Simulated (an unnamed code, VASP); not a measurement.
# Cross-check of B26P27 (V_B) between VASP and the unnamed code, part 2 of 3

One calculation is typed for both programs; each brings its own data sets. How far apart do they land? Of the first pair: The cell is taken from a series of runs on this material, whose earlier steps may have relaxed, scaled, displaced or heated it; both programs get it as it stands.

VASP 6.6.1 and the unnamed code.

So far. Step 3 (VASP: single point, r2SCAN, pair 1): The run ends at a pressure of 1.01 GPa, with forces up to 0.045 eV/Å.

## 5. The unnamed code: relaxation, r2SCAN

Level of this step: the unnamed code beside VASP: Kohn-Sham DFT, plane waves, r2SCAN (unnamed code).

The two programs are compared at the cell with which this relaxation starts, whose forces are those of its first step.

The structure compared here is the start of the unnamed-code relaxation; VASP solves that cell, so the two are compared at the walk's first step.

Input file input.yaml:

```yaml
crystal:
  lattice:
    - [0.0, 6.90662457, 6.90662457]
    - [6.90662457, 0.0, 6.90662457]
    - [6.90662457, 6.90662457, 0.0]
  atoms:
    - { symbol: B, position: [0.0, 0.0, 0.0] }
    - { symbol: P, position: [0.25, 0.25, 0.25] }
    - { symbol: B, position: [0.0, 0.0, 0.33333333] }
    - { symbol: P, position: [0.25, 0.25, 0.58333333] }
    - { symbol: B, position: [0.0, 0.0, 0.66666667] }
    - { symbol: P, position: [0.25, 0.25, 0.91666667] }
    - { symbol: B, position: [0.0, 0.33333333, 0.0] }
    - { symbol: P, position: [0.25, 0.58333333, 0.25] }
    - { symbol: B, position: [0.0, 0.33333333, 0.33333333] }
    - { symbol: P, position: [0.25, 0.58333333, 0.58333333] }
    - { symbol: B, position: [0.0, 0.33333333, 0.66666667] }
    - { symbol: P, position: [0.25, 0.58333333, 0.91666667] }
    - { symbol: B, position: [0.0, 0.66666667, 0.0] }
    - { symbol: P, position: [0.25, 0.91666667, 0.25] }
    - { symbol: B, position: [0.0, 0.66666667, 0.33333333] }
    - { symbol: P, position: [0.25, 0.91666667, 0.58333333] }
    - { symbol: B, position: [0.0, 0.66666667, 0.66666667] }
    - { symbol: P, position: [0.25, 0.91666667, 0.91666667] }
    - { symbol: B, position: [0.33333333, 0.0, 0.0] }
    - { symbol: P, position: [0.58333333, 0.25, 0.25] }
    - { symbol: B, position: [0.33333333, 0.0, 0.33333333] }
    - { symbol: P, position: [0.58333333, 0.25, 0.58333333] }
    - { symbol: B, position: [0.33333333, 0.0, 0.66666667] }
    - { symbol: P, position: [0.58333333, 0.25, 0.91666667] }
    - { symbol: B, position: [0.33333333, 0.33333333, 0.0] }
    - { symbol: P, position: [0.58333333, 0.58333333, 0.25] }
    - { symbol: B, position: [0.33333333, 0.33333333, 0.33333333] }
    - { symbol: P, position: [0.58333333, 0.58333333, 0.58333333] }
    - { symbol: B, position: [0.33333333, 0.33333333, 0.66666667] }
    - { symbol: P, position: [0.58333333, 0.58333333, 0.91666667] }
    - { symbol: B, position: [0.33333333, 0.66666667, 0.0] }
    - { symbol: P, position: [0.58333333, 0.91666667, 0.25] }
    - { symbol: B, position: [0.33333333, 0.66666667, 0.33333333] }
    - { symbol: P, position: [0.58333333, 0.91666667, 0.58333333] }
    - { symbol: B, position: [0.33333333, 0.66666667, 0.66666667] }
    - { symbol: P, position: [0.58333333, 0.91666667, 0.91666667] }
    - { symbol: B, position: [0.66666667, 0.0, 0.0] }
    - { symbol: P, position: [0.91666667, 0.25, 0.25] }
    - { symbol: B, position: [0.66666667, 0.0, 0.33333333] }
    - { symbol: P, position: [0.91666667, 0.25, 0.58333333] }
    - { symbol: B, position: [0.66666667, 0.0, 0.66666667] }
    - { symbol: P, position: [0.91666667, 0.25, 0.91666667] }
    - { symbol: B, position: [0.66666667, 0.33333333, 0.0] }
    - { symbol: P, position: [0.91666667, 0.58333333, 0.25] }
    - { symbol: B, position: [0.66666667, 0.33333333, 0.33333333] }
    - { symbol: P, position: [0.91666667, 0.58333333, 0.58333333] }
    - { symbol: P, position: [0.91666667, 0.58333333, 0.91666667] }
    - { symbol: B, position: [0.66666667, 0.66666667, 0.0] }
    - { symbol: P, position: [0.91666667, 0.91666667, 0.25] }
    - { symbol: B, position: [0.66666667, 0.66666667, 0.33333333] }
    - { symbol: P, position: [0.91666667, 0.91666667, 0.58333333] }
    - { symbol: B, position: [0.66666667, 0.66666667, 0.66666667] }
    - { symbol: P, position: [0.91666667, 0.91666667, 0.91666667] }
  host:
    repeats: [3, 3, 3]
    atoms:
      - { symbol: B, position: [0.0, 0.0, 0.0] }
      - { symbol: P, position: [0.75, 0.75, 0.75] }
total_charge: 1
basis:
  ecutwfc: 500
  xc_grid: 2
hamiltonian:
  xc: r2scan
  pseudopotentials: { kind: paw, paw: { folder: soft_1 } }
kpoints:
  mp_grid: { grid: [2, 2, 2], shift: [0.5, 0.5, 0.5] }
scf:
  occupations: { method: fixed }
  max_iter: 100
output:
  forces: true
  charged_corrections:
    epsilon: 9.31
    static_epsilon: 9.42
    defect_position: [0.666667, 0.333333, 0.666667]
relax:
  f_tol: 0.02
  max_steps: 80
  random_displacement: { amplitude: 0.05, seed: 6617 }
checkpoint:
  write: "../qp1.relax.run"
  compress: false
  write_wavefunctions: true
  write_every: 100000
```

The run is started by

```
> dft run input.yaml --threads 4 --pin off --max-ram 7536MiB --backend cpu --events-out ev --progress --plain --runs-dir out
```

Numbers of over 12 decimals in the logs are rounded to 6 here.

The log of the run:

```text
[...]
Crystal: 53 atoms, lattice volume = 658.912 Å³
Basis set: ecut = 500 eV, 16625 PW (Γ), exchange–correlation on 144×144×144 points (8 copies of the dense FFT grid, shifted against one another)
Bands: 159, of which v1, the nominal top of the filled ones, is band 106 counted from 1 (105 counted from 0)
Symmetry: 1 space group operations
k-points: 4 of 8 (time reversal used)
[...]
- { symbol: B, position: [0.000438191, 0.666770, 0.332798] }
    - { symbol: P, position: [0.251463, 0.917741, 0.581838] }
[...]
- { symbol: B, position: [0.667967, 0.334246, 0.332197] }
[...]
- { symbol: P, position: [0.917197, 0.583494, 0.916125] }
    - { symbol: B, position: [0.667323, 0.666786, -0.000614567] }
    - { symbol: P, position: [0.917712, 0.916596, 0.249206] }
    - { symbol: B, position: [0.668114, 0.664636, 0.332998] }
    - { symbol: P, position: [0.917456, 0.916749, 0.582074] }
    - { symbol: B, position: [0.668129, 0.664938, 0.667037] }
    - { symbol: P, position: [0.917505, 0.916671, 0.916427] }
```

Wall time 2.3 min (4 threads of Arm Neoverse V1, shared host); peak memory 3 GiB.

## 6. VASP: single point, r2SCAN, start cell, pair 2

The same cell, functional and mesh now go to VASP, with its own data sets.

Input file INCAR:

```
SYSTEM = B26P27
PREC = Accurate
ENCUT = 460
EDIFF = 1E-06
NELM = 120
ISMEAR = 0
SIGMA = 0.01
LREAL = Auto
ALGO = Normal
METAGGA = R2SCAN
LASPH = .TRUE.
NELECT = 212
NBANDS = 144
LORBIT = 11
LWAVE = .FALSE.
LCHARG = .FALSE.
ISIF = 2
ISYM = 0
GGA_COMPAT = .FALSE.
EFERMI = MIDGAP
LMIXTAU = .TRUE.
KPAR = 4
```

Input file POSCAR:

```
B26P27
1.0
    0.0000000000      6.9066245691      6.9066245691
    6.9066245691      0.0000000000      6.9066245691
    6.9066245691      6.9066245691      0.0000000000
B P
26 27
Direct
    0.0026601272      0.9938808749      0.0027060252
    0.0027811704      0.9941034148      0.3333016696
    0.9990391109      0.0047747637      0.6614874537
    0.0019624637      0.3280217387      0.9989601288
    0.0040803579      0.3281092634      0.3358820907
    0.9962214538      0.3344218260      0.6720938649
    0.0031264911      0.6696287678      0.9941876818
    0.0017170471      0.6659174759      0.3377703503
    0.0053656456      0.6665010461      0.6618226392
    0.3390056860      0.9959934119      0.9979852676
    0.3307706937      0.0061530780      0.3306615232
    0.3371119969      0.0034335151      0.6634689571
    0.3270792378      0.3350773561      0.0020510019
    0.3347727210      0.3341027845      0.3273654847
    0.3301006124      0.3305273042      0.6668707636
    0.3285203904      0.6646100355      0.0042771979
    0.3391789255      0.6653111739      0.3328660009
    0.3376877484      0.6665599750      0.6680366732
    0.6716390117      0.9968590301      0.9962433893
    0.6670222124      0.0057828538      0.3302325148
    0.6694228785      0.9937724283      0.6683557871
    0.6623427919      0.3387783680      0.9981284635
    0.6685019511      0.3273251611      0.3339645838
    0.6639607313      0.6690624999      0.0045878417
    0.6649440626      0.6703293271      0.3282313925
    0.6724311498      0.6629362077      0.6669134038
    0.2451606401      0.2478803478      0.2538556255
    0.2455808888      0.2556651201      0.5827820753
    0.2508014563      0.2464580901      0.9138257678
    0.2446923940      0.5867137354      0.2486232577
    0.2448667917      0.5818234305      0.5875808015
    0.2521961318      0.5837357974      0.9106743731
    0.2469354578      0.9217956523      0.2516677261
    0.2548614714      0.9139860487      0.5791436120
    0.2517884073      0.9212366962      0.9155011883
    0.5882538510      0.2466506588      0.2520202861
    0.5821605706      0.2446570656      0.5857972240
    0.5834226198      0.2444321366      0.9176181413
    0.5825756069      0.5839425554      0.2551463428
    0.5873124360      0.5838978881      0.5774604454
    0.5877398517      0.5860285961      0.9126107025
    0.5834486093      0.9222414562      0.2487563183
    0.5794613505      0.9192992809      0.5800982752
    0.5842411817      0.9107962127      0.9175972194
    0.9213990042      0.2514248433      0.2490461126
    0.9175970022      0.2492045112      0.5883108253
    0.9124012659      0.2557527172      0.9158327540
    0.9224488658      0.5792897761      0.2483842842
    0.9219135102      0.5848177296      0.5800698243
    0.9125257840      0.5882678231      0.9185718634
    0.9133656299      0.9226561305      0.2476496996
    0.9175485705      0.9160607235      0.5781344360
    0.9116801467      0.9206560218      0.9148059862
```

Input file KPOINTS:

```
Points of the shifted mesh
8
Reciprocal
 0.2500000000  0.2500000000  0.2500000000 1
 0.2500000000  0.2500000000  0.7500000000 1
 0.2500000000  0.7500000000  0.2500000000 1
 0.2500000000  0.7500000000  0.7500000000 1
 0.7500000000  0.2500000000  0.2500000000 1
 0.7500000000  0.2500000000  0.7500000000 1
 0.7500000000  0.7500000000  0.2500000000 1
 0.7500000000  0.7500000000  0.7500000000 1
```

Potentials, in the order of the species: B and P (PBE family, release 64).

The run is started by

```
> mpirun -np 8 vasp_std
```

The log of the run:

```text
[banner, memory and clock lines left out]
running    8 mpi-ranks, on    1 nodes
[...]
[... a notice as in an earlier step ...]

 [... a notice as in an earlier step ...]

 LDA part: xc-table for (None), standard interpolation
 POSCAR, INCAR and KPOINTS ok, starting setup
[...]
entering main loop
       N       E                     dE             d eps       ncg     rms          rms(c)
DAV:   1     0.495611909095E+03    0.49561E+03   -0.88651E+04  2304   0.122E+03
DAV:   2    -0.444969248357E+03   -0.94058E+03   -0.88880E+03  2800   0.216E+02
DAV:   3    -0.507224496127E+03   -0.62255E+02   -0.61249E+02  2832   0.527E+01
DAV:   4    -0.508661504907E+03   -0.14370E+01   -0.14252E+01  2864   0.855E+00
DAV:   5    -0.508706296483E+03   -0.44792E-01   -0.44666E-01  2856   0.133E+00BRMIX: very serious problems
 the old and the new charge density differ
 old charge density:   213.00000 new  212.00000
BRMIX: very serious problems
 the old and the new charge density differ
 old charge density:   213.00000 new  212.00000
BRMIX: very serious problems
 the old and the new charge density differ
 old charge density:   213.00000 new  212.00000
BRMIX: very serious problems
 the old and the new charge density differ
 old charge density:   213.00000 new  212.00000
    0.382E+01
DAV:   6    -0.481560540139E+03    0.27146E+02   -0.26783E+01  2624   0.109E+01    0.229E+01
DAV:   7    -0.455321386408E+03    0.26239E+02   -0.64776E+00  2872   0.601E+00    0.591E+00
DAV:   8    -0.459531546551E+03   -0.42102E+01   -0.83078E+00  2512   0.709E+00    0.247E+00
DAV:   9    -0.460796840113E+03   -0.12653E+01   -0.12953E+00  2552   0.333E+00    0.142E+00
[...]
DAV:  19    -0.460820493989E+03    0.34754E-05   -0.58405E-06  2536   0.880E-03    0.384E-03
DAV:  20    -0.460820495129E+03   -0.11396E-05   -0.70159E-07  1440   0.303E-03    0.317E-03
DAV:  21    -0.460820495463E+03   -0.33405E-06   -0.17286E-07  1368   0.136E-03
   1 F= -.46082050E+03 E0= -.46082050E+03  d E =-.676181E-61
```

Parts of OUTCAR (step 6):

```text
  Total      -41.8178131    -39.5892022    -39.8196905     -0.2621828      1.1960584     -1.4379470
  in kB     -101.6820646    -96.2630880    -96.8235316     -0.6375102      2.9082746     -3.4964388
  external PRESSURE =     -98.2562281 kB  Pullay stress =       0.0000000 kB

 POSITION                                       TOTAL-FORCE (eV/Angst)
 -----------------------------------------------------------------------------------
      6.88305      0.03706      6.88273         0.450236     -1.188977      0.705847
      9.16789      2.32120      6.88511         0.740130     -0.754261      0.606527
      4.60162     11.46863      6.93297         0.017213      0.308954     -0.694125
      9.16497      6.91300      2.27908         0.871146     -0.211928      0.531556
      4.58594      2.34799      2.29431         1.010254     -0.840808     -0.347682
      6.95163     11.52243      9.19025        -0.167315     -0.463608      0.278869
     11.49136      6.88807      4.64647         0.210723      0.078892     -0.386116
      6.93210      2.34471      4.61110        -0.291897     -1.238604     -0.076437
      9.17423      4.60802      4.64033         1.046358     -0.211851     -0.773192
     13.77166      9.23409      9.22034         0.866892     -0.199416     -0.123959
      2.32625      4.56826      2.32701        -0.516850      0.624702     -0.296801
      4.60604      6.91064      2.35202         0.259118     -0.591132     -0.772105
      2.32842      2.27318      4.57327        -1.036000     -0.145840      0.255299
      4.56851      4.57314      4.61967         0.702133      0.314988     -0.219755
[...]
-----------------------------------------------------------------------------------
    total drift:                               -0.015873      0.019513     -0.002452

  FREE ENERGIE OF THE ION-ELECTRON SYSTEM (eV)
  ---------------------------------------------------
  free  energy   TOTEN  =      -460.8204954628 eV

  energy  without entropy=     -460.8204954628  energy(sigma->0) =     -460.82049546

[... 1 part as in an earlier step ...]

[... 1 further part left out ...]
```

The run ends at a pressure of -9.83 GPa, with forces up to 1.7 eV/Å.

## 7. Differences

Forces on 10 of the 53 atoms, those with the largest forces and the largest differences (eV/Å; atoms numbered as in POSCAR):

| atom | unnamed code x, y, z | VASP x, y, z |
| --- | --- | --- |
| B1 | 0.448, -1.190, 0.707 | 0.450, -1.189, 0.706 |
| B23 | 0.977, 0.627, 1.065 | 0.978, 0.629, 1.068 |
| P27 | -0.111, 0.547, 1.318 | -0.108, 0.549, 1.311 |
| P31 | -0.759, 0.655, 1.370 | -0.759, 0.654, 1.361 |
| P33 | -1.433, 0.435, -0.131 | -1.428, 0.431, -0.134 |
| P36 | 0.370, -1.657, -0.243 | 0.368, -1.654, -0.250 |
| P37 | -0.523, -0.728, -0.523 | -0.541, -0.755, -0.550 |
| P38 | 1.138, 0.213, -0.196 | 1.156, 0.240, -0.220 |
| P46 | -0.631, -0.099, 0.658 | -0.655, -0.075, 0.684 |
| P53 | -0.871, 1.199, 0.747 | -0.872, 1.198, 0.742 |

The forces differ by 7.5 meV/Å r.m.s., which is 1.2 % of the r.m.s. force of 0.648 eV/Å (both taken over all components). The cell carries a charge of +1 e against a uniform background, so its pressure also hangs on how the neutralising background is counted, and in a defect's cell a gap may be the spacing between its levels.

## 8. The unnamed code: relaxation, r2SCAN

This run makes the geometry at which the two programs are then compared.

The structure compared here is the end of the unnamed-code relaxation.

This is the run of step 5 again, met here at its other cell.

(Continued in part 3 of 3.)

[Lines on the potential files, build, host, timing and source positions are cut from VASP's logs without a mark.]

[Logs are printed without paths, hosts, clocks, repeated set-up lines and the standing remarks that a program may print on its own settings, such as how far it seeks lower states.]

[Hosts, paths, dates, database ids (printed as entryN), source tags and the programs' standing remarks are cut or masked in the printed files.]

[VASP runs that did not converge can be left out without a line of their own.]
